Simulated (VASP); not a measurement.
# A VASP study of SiNi (r2SCAN): structure first, properties next

How well does r2SCAN reproduce what experiment finds for SiNi? The cell is relaxed first, and properties follow on it. The steps: full relaxation (r2SCAN), second relaxation, density, ELF and potential (r2SCAN), band structure (r2SCAN), density of states (r2SCAN) and field gradients at the nuclei (r2SCAN). The start is a cell from a database of measured crystal structures.

Program: VASP 6.6.1. Level of theory: r2SCAN, spin-polarised from a ferromagnetic start; plane waves and PAW (Si, Ni). Results are calculated unless marked as measured.

**Measured values to reproduce.**

For NiSi, orthorhombic Pnma (polycrystalline, solid-state reaction at 970 C), “Metallic Nickel Silicides: Experiments and Theory for NiSi and First Principles Calculations for Other Phases” (2016, arxiv:1602.05840) gives, by powder XRD, Rietveld refinement: lattice constant a (a, Pnma setting) 5.186 Å; lattice constant b (b, Pnma setting) 3.331 Å.

Report form: the programs' logs are mostly left out.

## (1) Starting point

Before any relaxation, the start is as follows. Symmetry: Pnma, No. 62, orthorhombic system. Conventional cell: a = 5.175 Å, b = 3.332 Å, c = 5.609 Å, α = 90.00°, β = 90.00°, γ = 90.00°. Nearest to Si lie 6 Ni at 2.28 to 2.40 Å. Ni has 6 Si at 2.28 to 2.40 Å nearest. Farther neighbours are not listed.

Coordinates:

```
Si Ni
1.0
     5.17520    0.00000    0.00000
     0.00000    3.33210    0.00000
     0.00000    0.00000    5.60940
Si Ni
4 4
Direct
  0.32152 0.75000 0.08166
  0.17848 0.25000 0.58166
  0.82152 0.75000 0.41834
  0.67848 0.25000 0.91834
  0.00785 0.25000 0.18731
  0.49215 0.75000 0.68731
  0.50785 0.25000 0.31269
  0.99215 0.75000 0.81269
```

## (2) Full relaxation (r2SCAN)

The start need not lie at this functional's minimum. ISIF = 3 frees volume, shape and positions, and EDIFFG sets the threshold on forces and stress at which the search stops. r2SCAN adds the kinetic-energy density, costs more than a GGA and is run with LASPH.

INCAR

```
SYSTEM = SiNi
PREC = Accurate
ENCUT = 400
EDIFF = 1E-06
NELM = 100
ISMEAR = 0
SIGMA = 0.05
LREAL = .FALSE.
ALGO = Normal
METAGGA = R2SCAN
LASPH = .TRUE.
NBANDS = 43
ISPIN = 2
MAGMOM = 0 0 0 0 1 1 1 1
LMAXMIX = 4
LORBIT = 11
LWAVE = .FALSE.
LCHARG = .FALSE.
KPAR = 4
IBRION = 2
NSW = 60
ISIF = 3
EDIFFG = -0.01
```

POSCAR

```
SiNi
1.0
    5.1752000000      0.0000000000      0.0000000000
    0.0000000000      3.3321000000      0.0000000000
    0.0000000000      0.0000000000      5.6094000000
Si Ni
4 4
Direct
    0.3215200000      0.7500000000      0.0816600000
    0.1784800000      0.2500000000      0.5816600000
    0.8215200000      0.7500000000      0.4183400000
    0.6784800000      0.2500000000      0.9183400000
    0.0078500000      0.2500000000      0.1873100000
    0.4921500000      0.7500000000      0.6873100000
    0.5078500000      0.2500000000      0.3126900000
    0.9921500000      0.7500000000      0.8126900000
```

KPOINTS

```
Automatic mesh
0
Gamma
5 7 4
0 0 0
```

PAW data sets: Si and Ni (PBE family, release 64).

Launch:

```console
mpirun -np 4 vasp_std
```

Wall time 12 min (4 MPI ranks of Intel Xeon Platinum 8559C (Emerald Rapids), shared host); peak memory 1.2 GiB.

The moments of the start collapse, so the state is non-magnetic; other starts or orders were not tried. The k-mesh is coarse for a metal. The PAW data sets were made with PBE, which is usual practice but a small mismatch for other functionals. The run keeps the 8 symmetry operations of its start, so it cannot find a distortion of lower symmetry.

Relaxation path:

```
step  energy less that of the first step (eV)  largest force (eV/Å)  pressure (GPa)  volume (Å³)
   1                                   0.0000                0.1527           -3.52        96.73
   2                                  -0.0023                0.0661            4.22        93.06
   3                                  -0.0250                0.0701            0.29        94.82
   4                                  -0.0277                0.0384            0.13        94.94
   5                                  -0.0283                0.0303            0.00        95.03
   6                                  -0.0287                0.0224           -0.01        95.05
   7                                  -0.0288                0.0151           -0.02        95.07
   8                                  -0.0289                0.0102           -0.02        95.04
   9                                  -0.0289                0.0128            0.06        95.03
  10                                  -0.0290                0.0094           -0.14        95.10
  11                                  -0.0290                0.0102           -0.09        95.08
  12                                  -0.0290                0.0062            0.00        95.07
```

```
conventional cell, symmetrised  before  after  change
                         a (Å)   5.175  5.097  -1.5 %
                         b (Å)   3.332  3.340  +0.2 %
                         c (Å)   5.609  5.584  -0.5 %
              volume (Å³/atom)   12.09  11.88  -1.7 %
```

The atoms that moved most (Å, as changes of fractional coordinates times the final cell):

```
atom      dx     dy      dz  length
 Ni6   0.001  0.000   0.011   0.011
 Ni7  -0.001  0.000  -0.011   0.011
 Ni8   0.001  0.000  -0.011   0.011
 Ni5  -0.001  0.000   0.011   0.011
 Si4   0.002  0.000  -0.008   0.008
 Si2   0.002  0.000   0.008   0.008
 Si3  -0.002  0.000  -0.008   0.008
 Si1  -0.002  0.000   0.008   0.008
```

Final coordinates:

```xyz
8
Lattice="5.0966 0.0000 0.0000 0.0000 3.3404 0.0000 0.0000 0.0000 5.5841" Properties=species:S:1:pos:R:3 pbc="T T T"
Si    1.6364    2.5053    0.4637
Si    0.9119    0.8351    3.2557
Si    4.1847    2.5053    2.3284
Si    3.4602    0.8351    5.1204
Ni    0.0392    0.8351    1.0569
Ni    2.5091    2.5053    3.8489
Ni    2.5875    0.8351    1.7352
Ni    5.0574    2.5053    4.5272
```

Numbers from this step:

```yaml
electrons: 56
bands: 43
irreducible_k_points: 36
symmetry_operations: 8
free_energy_toten: -86.7168 eV
energy_at_zero_smearing: -86.7159 eV
fermi_energy: 10.58 eV
pressure: 8.23e-4 GPa
metallic: yes
scf_cycles_over_all_ionic_steps: 90
```

The spin moment in the PAW sphere vanishes on all atoms.

It ends with a largest force of 0.006 eV/Å and a pressure of 0.00 GPa. The volume lies -1.7 % from that of the database's start, which holds the thermal and zero-point expansion of its experiment.

## (3) Second relaxation

A relaxation keeps the plane waves of the cell it began with, so it is repeated from the new cell, on a basis made for it.

INCAR is that of step 2.

POSCAR

```
SiNi
1.0
    5.0966215372      0.0000000000      0.0000000000
    0.0000000000      3.3403988186      0.0000000000
    0.0000000000      0.0000000000      5.5841039755
Si Ni
4 4
Direct
    0.3210713735      0.7500000000      0.0830357569
    0.1789286265      0.2500000000      0.5830357569
    0.8210713735      0.7500000000      0.4169642431
    0.6789286265      0.2500000000      0.9169642431
    0.0076960103      0.2500000000      0.1892647075
    0.4923039897      0.7500000000      0.6892647075
    0.5076960103      0.2500000000      0.3107352925
    0.9923039897      0.7500000000      0.8107352925
```

KPOINTS is that of step 2.

Launch:

```console
mpirun -np 4 vasp_std
```

It took 4.4 min on 4 MPI ranks; peak memory 1.2 GiB.

Little changed from the start: no atom moved by 0.005 Å and no cell edge by 0.1 %.

This step gave:

```
free energy (TOTEN)             : -86.7132 eV
energy at zero smearing         : -86.7123 eV
Fermi energy                    : 10.59 eV
pressure                        : 8.95e-4 GPa
SCF cycles over all ionic steps : 36
```

It ends with a largest force of 0.007 eV/Å and a pressure of 0.00 GPa. The volume moved by only 0.04 %, so the volume is settled.

## (4) Density, ELF and potential (r2SCAN)

A single point on the relaxed cell gives a clean self-consistent state, with density, ELF and potential written out.

Edit INCAR of step 3 so:

```diff
@@ -17,7 +17,5 @@
 LWAVE = .FALSE.
-LCHARG = .FALSE.
-KPAR = 4
-IBRION = 2
-NSW = 60
-ISIF = 3
-EDIFFG = -0.01
+LCHARG = .TRUE.
+ISIF = 2
+LELF = .TRUE.
+LVHAR = .TRUE.
```

POSCAR

```
SiNi
1.0
    5.0958065375      0.0000000000      0.0000000000
    0.0000000000      3.3403347885      0.0000000000
    0.0000000000      0.0000000000      5.5828868782
Si Ni
4 4
Direct
    0.3210913218      0.7500000000      0.0830376570
    0.1789086782      0.2500000000      0.5830376570
    0.8210913218      0.7500000000      0.4169623430
    0.6789086782      0.2500000000      0.9169623430
    0.0077000757      0.2500000000      0.1892596210
    0.4922999243      0.7500000000      0.6892596210
    0.5077000757      0.2500000000      0.3107403790
    0.9922999243      0.7500000000      0.8107403790
```

KPOINTS is that of step 3.

Launch:

```console
mpirun -np 4 vasp_std
```

The job ended after 1.9 min (4 MPI ranks; peak memory 0.67 GiB; 7.6 min of CPU time).

With spin, VASP writes an ELF for each channel.

Numbers from this step:

```yaml
scf_cycles: 16
bands: 44
energy_at_zero_smearing: -86.7122 eV
pressure: -0.04437 GPa
```

Valence electrons inside each PAW sphere by angular momentum. Sphere charges, by row:

```
atom  s (e)  p (e)  d (e)  tot (e)
 Si1  0.753   0.88      0    1.633
 Si2  0.753   0.88      0    1.633
 Si3  0.753   0.88      0    1.633
 Si4  0.753   0.88      0    1.633
 Ni5  0.524  0.695  8.463    9.683
 Ni6  0.524  0.695  8.463    9.683
 Ni7  0.524  0.695  8.463    9.683
 Ni8  0.524  0.695  8.463    9.683
```

ELF of up spins in the ac plane at fractional y = 0.250, with atoms of Si and Ni within 0.2 Å of it. It is the smooth field of the valence electrons, not physical close to the nuclei.

Ten even steps from '0' (0.00) to '9' (0.70), each cell a mean:
```
32110146413896
32210147422796
45432258855775
78765446876545
88557754443225
74127963211014
64138963211014
88789742222235
79998411233445
34664200023433
01243100023321
00233211134310
00234334567420
12334457999841
22222258878974
```
Columns run along a (5.1 Å), rows up along c (5.6 Å). Atoms in or near the plane, at fractional coordinates: Si at (0.18, 0.58), Si at (0.68, 0.92), Ni at (0.01, 0.19), Ni at (0.51, 0.31).

Valence density in the ac plane at fractional y = 0.250, with atoms of Si and Ni within 0.2 Å of it. It is the smooth field of the valence electrons, not physical close to the nuclei.

Ten steps, logarithmic in the rise over the least value, from '0' (0 e/Å³) to '9' (11 e/Å³), each cell a mean:
```
21111123201332
21111123201332
22211123322322
22222222222222
33223222221112
32013322111112
32013322111112
33333333221122
33333467532222
43333589852233
76323699853347
98533477632369
98522334333358
75322223333346
32211223333333
```
Columns run along a (5.1 Å), rows up along c (5.6 Å). Atoms in or near the plane, at fractional coordinates: Si at (0.18, 0.58), Si at (0.68, 0.92), Ni at (0.01, 0.19), Ni at (0.51, 0.31).

Electrostatic potential energy in the ac plane at fractional y = 0.250, with atoms of Si and Ni within 0.2 Å of it. With pseudopotentials it is smooth inside the atoms' cores, unlike the true potential.

Ten even steps from '0' (-93 eV) to '9' (2 eV), each cell a mean:
```
99999997200599
99999998301599
99999998645799
99889999988999
86457999999999
83005999999999
83005999999999
86457999999999
99889865799999
88999720389999
46899720389986
03899864689972
03899998999972
57999999888986
99999998645799
```
Columns run along a (5.1 Å; values clipped at the 3rd and 97th percentile), rows up along c (5.6 Å). Atoms in or near the plane, at fractional coordinates: Si at (0.18, 0.58), Si at (0.68, 0.92), Ni at (0.01, 0.19), Ni at (0.51, 0.31).

In this run the pressure is -0.04 GPa, small enough to go on.

## (5) Band structure (r2SCAN)

The mesh alone shows little of the dispersion and can miss band extrema, so KPOINTS_OPT adds a path through the symmetry points after the self-consistent cycle.

Edit INCAR of step 4 so:

```diff
@@ -11,3 +11,3 @@
 LASPH = .TRUE.
-NBANDS = 43
+NBANDS = 55
 ISPIN = 2
@@ -17,5 +17,3 @@
 LWAVE = .FALSE.
-LCHARG = .TRUE.
-ISIF = 2
-LELF = .TRUE.
-LVHAR = .TRUE.
+LCHARG = .FALSE.
+KPAR = 4
```

POSCAR is that of step 4.

KPOINTS is that of step 4.

KPOINTS_OPT

```
Line mode
12
Line-mode
Reciprocal
  0.00000000   0.00000000   0.00000000 GAMMA
  0.00000000  -0.50000000   0.00000000 X

  0.00000000  -0.50000000   0.00000000 X
 -0.50000000  -0.50000000   0.00000000 S

 -0.50000000  -0.50000000   0.00000000 S
 -0.50000000   0.00000000   0.00000000 Y

 -0.50000000   0.00000000   0.00000000 Y
  0.00000000   0.00000000   0.00000000 GAMMA

  0.00000000   0.00000000   0.00000000 GAMMA
  0.00000000   0.00000000  -0.50000000 Z

  0.00000000   0.00000000  -0.50000000 Z
  0.00000000  -0.50000000  -0.50000000 U

  0.00000000  -0.50000000  -0.50000000 U
 -0.50000000  -0.50000000  -0.50000000 R

 -0.50000000  -0.50000000  -0.50000000 R
 -0.50000000   0.00000000  -0.50000000 T

 -0.50000000   0.00000000  -0.50000000 T
  0.00000000   0.00000000  -0.50000000 Z

 -0.50000000   0.00000000   0.00000000 Y
 -0.50000000   0.00000000  -0.50000000 T

  0.00000000  -0.50000000  -0.50000000 U
  0.00000000  -0.50000000   0.00000000 X

 -0.50000000  -0.50000000   0.00000000 S
 -0.50000000  -0.50000000  -0.50000000 R
```

Launch:

```console
mpirun -np 4 vasp_std
```

It took 5.8 min on 4 MPI ranks; peak memory 1.8 GiB; 23 min of CPU time.

Numbers from this step:

- bands: 55
- pressure: -0.06734 GPa

Both spin channels agree. Electronic bands along the path, in eV, zero at the Fermi level; # counts the bands kept:

```
          point    #24    #25    #26    #27    #28    #29   #30   #31
              Γ  -2.03  -1.21  -1.21  -0.99   0.72   1.51  3.56  4.16
0.45 of the way  -1.91  -1.27  -1.10  -0.80   0.51   0.81  1.56  1.89
              X  -2.04  -2.04  -1.52  -1.52  -0.58  -0.58  2.14  2.14
0.55 of the way  -1.95  -1.95  -1.79  -1.79   0.17   0.17  1.11  1.11
              S  -1.79  -1.79  -1.79  -1.79   0.55   0.55  0.55  0.55
0.55 of the way  -1.63  -1.63  -0.84  -0.84   1.56   1.56  2.39  2.39
              Y  -1.98  -1.98   1.17   1.17   1.20   1.20  4.20  4.20
0.45 of the way  -2.04  -1.66  -0.48  -0.26   2.23   2.59  2.70  4.33
              Γ  -2.03  -1.21  -1.21  -0.99   0.72   1.51  3.56  4.16
0.45 of the way  -1.66  -1.49  -0.95  -0.50   1.00   2.17  2.65  3.78
              Z  -1.56  -1.56  -0.25  -0.25   0.99   0.99  3.63  3.63
0.45 of the way  -1.60  -1.60  -0.88  -0.88   0.36   0.36  2.81  2.81
              U  -2.11  -2.11  -1.80  -1.80   0.18   0.18  1.58  1.58
0.45 of the way  -2.11  -2.11  -1.96  -1.96   1.16   1.16  2.21  2.21
              R  -2.02  -2.02  -2.02  -2.02   2.69   2.69  2.69  2.69
0.45 of the way  -1.38  -1.38  -0.63  -0.63   1.01   1.01  1.71  1.71
              T  -1.09  -1.09   0.86   0.86   2.47   2.47  2.97  2.97
0.55 of the way  -1.26  -1.26  -0.14  -0.14   1.39   1.39  3.10  3.10
              Z  -1.56  -1.56  -0.25  -0.25   0.99   0.99  3.63  3.63
      jump to Y  -1.98  -1.98   1.17   1.17   1.20   1.20  4.20  4.20
0.55 of the way  -1.73  -1.73   1.18   1.18   1.69   1.69  3.46  3.46
              T  -1.09  -1.09   0.86   0.86   2.47   2.47  2.97  2.97
      jump to U  -2.11  -2.11  -1.80  -1.80   0.18   0.18  1.58  1.58
0.45 of the way  -2.09  -2.09  -1.74  -1.74  -0.20  -0.20  1.74  1.74
              X  -2.04  -2.04  -1.52  -1.52  -0.58  -0.58  2.14  2.14
      jump to S  -1.79  -1.79  -1.79  -1.79   0.55   0.55  0.55  0.55
```

Of the projections kept (Si, Ni), the largest for each band there; the rest of the weight can lie on other orbitals:

```
point      #24      #25      #26      #27      #28      #29      #30      #31
    Γ  Ni 0.88  Ni 0.51  Ni 0.90  Ni 0.93  Ni 0.86  Ni 0.74  Si 0.53  Ni 0.52
    X  Ni 0.98  Ni 0.98  Ni 0.86  Ni 0.86  Ni 0.93  Ni 0.93  Ni 0.75  Ni 0.75
    S  Ni 0.96  Ni 0.96  Ni 0.96  Ni 0.96  Ni 0.84  Ni 0.84  Ni 0.84  Ni 0.84
    Y  Ni 1.00  Ni 1.00  Ni 0.63  Ni 0.63  Ni 0.68  Ni 0.68  Si 0.54  Si 0.54
    Γ  Ni 0.88  Ni 0.51  Ni 0.90  Ni 0.93  Ni 0.86  Ni 0.74  Si 0.53  Ni 0.52
    Z  Ni 0.86  Ni 0.86  Ni 0.86  Ni 0.86  Ni 0.65  Ni 0.65  Ni 0.53  Ni 0.53
```

There is no gap at this level.

Of the bands kept, 4 cross the Fermi level on this path.

## (6) Density of states (r2SCAN)

A density of states needs more k-points than a total energy; ISMEAR = -5 takes tetrahedra, and LORBIT projects the states on the PAW spheres. The mesh is finer than in the run before.

Edit INCAR of step 5 so:

```diff
@@ -5,3 +5,3 @@
 NELM = 100
-ISMEAR = 0
+ISMEAR = -5
 SIGMA = 0.05
@@ -19 +19,2 @@
 KPAR = 4
+NEDOS = 2001
```

POSCAR is that of step 5.

KPOINTS

```
Automatic mesh
0
Gamma
7 10 6
0 0 0
```

Launch:

```console
mpirun -np 4 vasp_std
```

The job ended after 5.9 min (4 MPI ranks; peak memory 2.1 GiB; 23 min of CPU time).

With tetrahedra the forces and stress of a metal are not exact derivatives of the energy.

Numbers from this step:

```yaml
irreducible_k_points: 96
free_energy_toten: -86.6853 eV
fermi_energy: 10.66 eV
pressure: -0.03121 GPa
dos_at_the_fermi_level: 1.867 states/eV/cell
```

(Part 1 of 2 ends here.)

[Lines on the potential files, build, host, timing and source positions are cut from VASP's logs without a mark.]

[Logs are printed without paths, hosts, clocks, repeated set-up lines and the standing remarks that a program may print on its own settings, such as how far it seeks lower states.]

[Hosts, paths, dates, database ids (printed as entryN), source tags and the programs' standing remarks are cut or masked in the printed files.]

[A measured line is paired with the nearest computed mode of its activity, which favours agreement.]

[In band tables of VASP the shares of atoms and orbitals are scaled to a sum of 1 inside the atoms' spheres.]
